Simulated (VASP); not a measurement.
# ScPd (Pm-3m) in VASP: single point with r2SCAN

Aim: the single point of ScPd with r2SCAN.

Program: VASP 6.6.1. These are calculated values, not measurements. Logs are shortened: lines on timing, memory, paths and dates and some standing lists are left out, and cuts for length are marked.

## Step 1: The cell of the first run

Symmetry: Pm-3m, No. 221, cubic system. Conventional cell: a = 3.283 Å, b = 3.283 Å, c = 3.283 Å, α = 90.00°, β = 90.00°, γ = 90.00°. Within 3.7 Å of Sc (site symmetry m-3m) lie 8 Pd at 2.84 Å and 6 Sc at 3.28 Å. Pd (site symmetry m-3m) has 8 Sc at 2.84 Å and 6 Pd at 3.28 Å within 3.7 Å.

## Step 2: Single point, r2SCAN

Contents of POSCAR:

```
ScPd
1.0
    3.2830000000      0.0000000000      0.0000000000
    0.0000000000      3.2830000000      0.0000000000
    0.0000000000      0.0000000000      3.2830000000
Sc Pd
1 1
Direct
    0.5000000000      0.5000000000      0.5000000000
    0.0000000000      0.0000000000      0.0000000000
```

Contents of INCAR.step1:

```
SYSTEM = ScPd
PREC = Accurate
ENCUT = 520
ISMEAR = 0
SIGMA = 0.15
LREAL = .False.
LASPH = .True.
NELM = 60
NBANDS = 18
GGA = PE
ALGO = Normal
EDIFF = 1E-4
LWAVE = .True.
LCHARG = .False.
```

Contents of INCAR.step2:

```
SYSTEM = ScPd
PREC = Accurate
ENCUT = 520
EDIFF = 1E-6
ISMEAR = 0
SIGMA = 0.15
LREAL = .False.
LASPH = .True.
NELM = 60
ALGO = Normal
ISIF = 2
LWAVE = .False.
LCHARG = .False.
METAGGA = R2SCAN
LMIXTAU = .True.
NBANDS = 18
ISTART = 1
```

Contents of KPOINTS:

```
regular mesh
0
Gamma
  14 14 14
  0 0 0
```

Potentials or basis: VASP PAW PBE potentials, release 64 (Sc_sv, Pd).

The run is started by

```sh
$ cat potpaw_PBE.64/Sc_sv/POTCAR potpaw_PBE.64/Pd/POTCAR > POTCAR
$ cp INCAR.step1 INCAR
$ mpirun -np 1 vasp_std > vasp.out
$ cp INCAR.step2 INCAR
$ mpirun -np 1 vasp_std > vasp.out
```

OUTCAR:

```text
SYSTEM = ScPd
   PREC = Accurate
   ENCUT = 520
   EDIFF = 1E-6
   ISMEAR = 0
   LREAL = .False.
   LASPH = .True.
   NELM = 60
   ISIF = 2
   METAGGA = R2SCAN
   ISTART = 1

 ion  position               nearest neighbor table
   1  0.500  0.500  0.500-   2 2.84   2 2.84   2 2.84   2 2.84   2 2.84   2 2.84   2 2.84   2 2.84

   2  0.000  0.000  0.000-   1 2.84   1 2.84   1 2.84   1 2.84   1 2.84   1 2.84   1 2.84   1 2.84

  LATTYP: Found a simple cubic cell.
 ALAT       =     3.2830000000

  Lattice vectors:

 A1 = (   3.2830000000,   0.0000000000,   0.0000000000)
 A2 = (   0.0000000000,   3.2830000000,   0.0000000000)
 A3 = (   0.0000000000,   0.0000000000,   3.2830000000)

Analysis of symmetry for initial positions (statically):
=====================================================================
 Subroutine PRICEL returns:
 Original cell was already a primitive cell.

 Routine SETGRP: Setting up the symmetry group for a
 simple cubic supercell.

 Subroutine GETGRP returns: Found 48 space group operations
 (whereof 48 operations were pure point group operations)
 out of a pool of 48 trial point group operations.

The static configuration has the point symmetry O_h .

Analysis of symmetry for dynamics (positions and initial velocities):
=====================================================================
 Subroutine PRICEL returns:
 Original cell was already a primitive cell.

 Routine SETGRP: Setting up the symmetry group for a
 simple cubic supercell.

 Subroutine GETGRP returns: Found 48 space group operations
 (whereof 48 operations were pure point group operations)
 out of a pool of 48 trial point group operations.

The dynamic configuration has the point symmetry O_h .

 Subroutine INISYM returns: Found 48 space group operations
 (whereof 48 operations are pure point group operations),
 and found     1 'primitive' translations

----------------------------------------------------------------------------------------

                                     Primitive cell

  volume of cell :      35.3845

  direct lattice vectors                    reciprocal lattice vectors
     3.283000000  0.000000000  0.000000000     0.304599452  0.000000000  0.000000000
     0.000000000  3.283000000  0.000000000     0.000000000  0.304599452  0.000000000
     0.000000000  0.000000000  3.283000000     0.000000000  0.000000000  0.304599452

  length of vectors
     3.283000000  3.283000000  3.283000000     0.304599452  0.304599452  0.304599452

  position of ions in fractional coordinates (direct lattice)
     0.500000000  0.500000000  0.500000000
     0.000000000  0.000000000  0.000000000

  ion indices of the primitive-cell ions
   primitive index   ion index
                 1           1
                 2           2

----------------------------------------------------------------------------------------

 KPOINTS: regular mesh

Automatic generation of k-mesh.
 Grid dimensions read from file:
 generate k-points for:   14   14   14

 Generating k-lattice:

  Cartesian coordinates                     Fractional coordinates (reciprocal lattice)
     0.021757104  0.000000000  0.000000000     0.071428571  0.000000000  0.000000000
     0.000000000  0.021757104  0.000000000     0.000000000  0.071428571  0.000000000
     0.000000000  0.000000000  0.021757104     0.000000000  0.000000000  0.071428571

  Length of vectors
     0.021757104  0.021757104  0.021757104

  Shift w.r.t. Gamma in fractional coordinates (k-lattice)
     0.000000000  0.000000000  0.000000000

 Subroutine IBZKPT returns following result:
 ===========================================

 Found    120 irreducible k-points:

 Following reciprocal coordinates:
            Coordinates               Weight
  0.000000  0.000000  0.000000      1.000000
  0.071429  0.000000  0.000000      6.000000
  0.142857  0.000000  0.000000      6.000000
  0.214286  0.000000  0.000000      6.000000
  0.285714  0.000000  0.000000      6.000000
  0.357143  0.000000  0.000000      6.000000
[... 16 lines left out ...]
  0.285714  0.214286  0.000000     24.000000
  0.357143  0.214286  0.000000     24.000000
 [... further k-points ...]
   k-points           NKPTS =    120   k-points in BZ     NKDIM =    120   number of bands    NBANDS=     18
   number of dos      NEDOS =    301   number of ions     NIONS =      2
   total plane-waves  NPLWV =  13824
   dimension x,y,z NGX =    24 NGY =   24 NGZ =   24
   dimension x,y,z NGXF=    48 NGYF=   48 NGZF=   48
   ions per type =               1   1
   NGX,Y,Z   is equivalent  to a cutoff of  12.15, 12.15, 12.15 a.u.
   NGXF,Y,Z  is equivalent  to a cutoff of  24.31, 24.31, 24.31 a.u.
 SYSTEM =  ScPd
   PREC   = accura    normal or accurate (medium, high low for compatibility)
   ISTART =      1    job   : 0-new  1-cont  2-samecut
   ICHARG =      0    charge: 1-file 2-atom 10-const
   ISPIN  =      1    spin polarized calculation?
   LNONCOLLINEAR =      F non collinear calculations
   LSORBIT =      F    spin-orbit coupling
   LASPH  =      T    aspherical Exc in radial PAW
   ENCUT  =  520.0 eV  38.22 Ry    6.18 a.u.   6.10  6.10  6.10*2*pi/ulx,y,z
   NELM   =     60;   NELMIN=  2; NELMDL=  0     # of ELM steps
   EDIFF  = 0.1E-05   stopping-criterion for ELM
   LREAL  =      F    real-space projection
   EDIFFG = 0.1E-04   stopping-criterion for IOM
   NSW    =      0    number of steps for IOM
   IBRION =     -1    ionic relax: 0-MD 1-quasi-New 2-CG
   NFREE  =      0    steps in history (QN), initial steepest desc. (CG)
   ISIF   =      2    stress and relaxation
   ISYM   =      2    0-nonsym 1-usesym 2-fastsym
   POTIM  = 0.5000    time-step for ionic-motion
   TEBEG  =    0.0;   TEEND  =   0.0 temperature during run
   PSTRESS=    0.0 pullay stress
   NELECT =      21.0000    total number of electrons
   NUPDOWN=      -1.0000    fix difference up-down
   EMIN   =  10.00;   EMAX   =-10.00  energy-range for DOS
   EFERMI =   0.00;   METHOD = LEGACY
   ISMEAR =     0;   SIGMA  =   0.15  broadening in eV -4-tet -1-fermi 0-gaus
   EFERMI_NEDOS =   21; number of points for ismear=-14 and -15
   IALGO  =     38    algorithm
   IMIX   =      4    mixing-type and parameters
     AMIX     =   0.40;   BMIX     =  1.00
     AMIX_MAG =   1.60;   BMIX_MAG =  1.00
  volume/ion in A,a.u.               =      17.69       119.39
  Fermi-wavevector in a.u.,A,eV,Ry     =   1.375763  2.599816 25.752082  1.892725
  Thomas-Fermi vector in A             =   2.501069
   LORBIT       =      0    0 simple, 1 ext, 2 COOP (PROOUT), +10 PAW based schemes
   METAGGA = R2SCAN    functional components
   LHFCALC =     F    Hartree Fock is set to
   AEXX    =    0.0000 exact exchange contribution
   IVDW    =     0    specifies the selected vdW correction
   LEPSILON=     F    determine dielectric tensor
   LRPA    =     F    only Hartree local field effects (RPA)
 non-spin polarized calculation
 Gauss-broadening in eV      SIGMA  =   0.15
  energy-cutoff  :      520.00
  volume of cell :       35.38
 maximum number of plane-waves:       972
   NGX = 13   NGY = 13   NGZ = 13

 number of electron      21.0000005 magnetization

 Free energy of the ion-electron system (eV)
  ---------------------------------------------------
  ext. energy  EPLUGINS =         0.00000000
  ---------------------------------------------------
  free energy    TOTEN  =       -36.17529233 eV

  energy without entropy =      -36.16538328  energy(sigma->0) =      -36.17033781

 E-fermi :   7.4871     XC(G=0): -12.6229

 val. band max:        7.4341639741   @ k =   0.4286   0.3571   0.3571
 cond. band min:       7.5145177397   @ k =   0.5000   0.5000   0.1429
 fundamental gap:      0.0803537656
 Fermi energy:         7.4871490788

 k-point     1 :       0.0000    0.0000    0.0000
  band No.  band energies     occupation
      1     -44.5753      2.00000
      2     -22.1301      2.00000
      3     -22.1301      2.00000
      4     -22.1301      2.00000
      5       0.3128      2.00000
      6       2.5058      2.00000
[... 10 lines left out ...]
     17      15.4250      0.00000
     18      15.4250      0.00000

 k-point     2 :       0.0714    0.0000    0.0000
  band No.  band energies     occupation
      1     -44.5743      2.00000
      2     -22.1413      2.00000
      3     -22.1294      2.00000
      4     -22.1294      2.00000
      5       0.4050      2.00000
      6       2.5359      2.00000
[... 10 lines left out ...]
     17      15.6924      0.00000
     18      15.6924      0.00000

 k-point     3 :       0.1429    0.0000    0.0000
  band No.  band energies     occupation
      1     -44.5715      2.00000
      2     -22.1725      2.00000
      3     -22.1276      2.00000
      4     -22.1276      2.00000
      5       0.6752      2.00000
      6       2.6228      2.00000
[... 10 lines left out ...]
     17      16.3987      0.00000
     18      16.3987      0.00000

 k-point     4 :       0.2143    0.0000    0.0000
  band No.  band energies     occupation
      1     -44.5674      2.00000
      2     -22.2172      2.00000
      3     -22.1248      2.00000
      4     -22.1248      2.00000
      5       1.1007      2.00000
      6       2.7558      2.00000
[... 375 lines left out ...]
      4     -22.1182      2.00000
      5       1.7432      2.00000
      6       2.9739      2.00000
[... 10 lines left out ...]
     17      15.3906      0.00000
     18      18.5669      0.00000

 k-point    23 :       0.2857    0.2143    0.0000
  band No.  band energies     occupation
      1     -44.5555      2.00000
      2     -22.2557      2.00000
      3     -22.2020      2.00000
      4     -22.1143      2.00000
      5       2.1205      2.00000
      6       3.0609      2.00000
[... 10 lines left out ...]
     17      15.8121      0.00000
     18      19.4112      0.00000

 k-point    24 :       0.3571    0.2143    0.0000
  band No.  band energies     occupation
      1     -44.5517      2.00000
      2     -22.2974      2.00000
      3     -22.1977      2.00000
      4     -22.1109      2.00000
      5       2.4515      2.00000
      6       3.1093      2.00000
[... 10 lines left out ...]
     17      16.5398      0.00000
     18      20.3487      0.00000

 [... further k-points ...]

------------------------ aborting loop because EDIFF is reached ----------------------------------------

  FORCE on cell =-STRESS in cart. coord.  units (eV):
  Direction    XX          YY          ZZ          XY          YZ          ZX
  --------------------------------------------------------------------------------------
  -------------------------------------------------------------------------------------
  Total        0.4006627      0.4006627      0.4006627     -0.0000000     -0.0000000      0.0000000
  in kB       18.1416538     18.1416538     18.1416538     -0.0000000     -0.0000000      0.0000000
  external PRESSURE =      18.1416538 kB  Pullay stress =       0.0000000 kB

 VOLUME and BASIS-vectors are now :
 -----------------------------------------------------------------------------
  energy-cutoff  :      520.00
  volume of cell :       35.38
      direct lattice vectors                 reciprocal lattice vectors
     3.283000000  0.000000000  0.000000000     0.304599452  0.000000000  0.000000000
     0.000000000  3.283000000  0.000000000     0.000000000  0.304599452  0.000000000
     0.000000000  0.000000000  3.283000000     0.000000000  0.000000000  0.304599452

 POSITION                                       TOTAL-FORCE (eV/Angst)
 -----------------------------------------------------------------------------------
      1.64150      1.64150      1.64150         0.000000      0.000000      0.000000
      0.00000      0.00000      0.00000         0.000000      0.000000      0.000000
 -----------------------------------------------------------------------------------
    total drift:                                0.000000      0.000000     -0.000000

  FREE ENERGIE OF THE ION-ELECTRON SYSTEM (eV)
  ---------------------------------------------------
  free  energy   TOTEN  =       -36.1752923332 eV

  energy  without entropy=      -36.1653832804  energy(sigma->0) =      -36.17033781
```

Run time: 57 s. Hardware: 1 thread of Intel Xeon 6975P-C (Granite Rapids), shared host; peak memory 0.2 GiB.

Results:

```
Free energy            : -36.1753 eV
Pressure               : 1.8 GPa
Band gap on the k mesh : zero (an odd number of electrons rules out a gap without spin polarisation)
```

Caveat: the PAW data sets were made with another functional, which shifts forces and pressure a little.
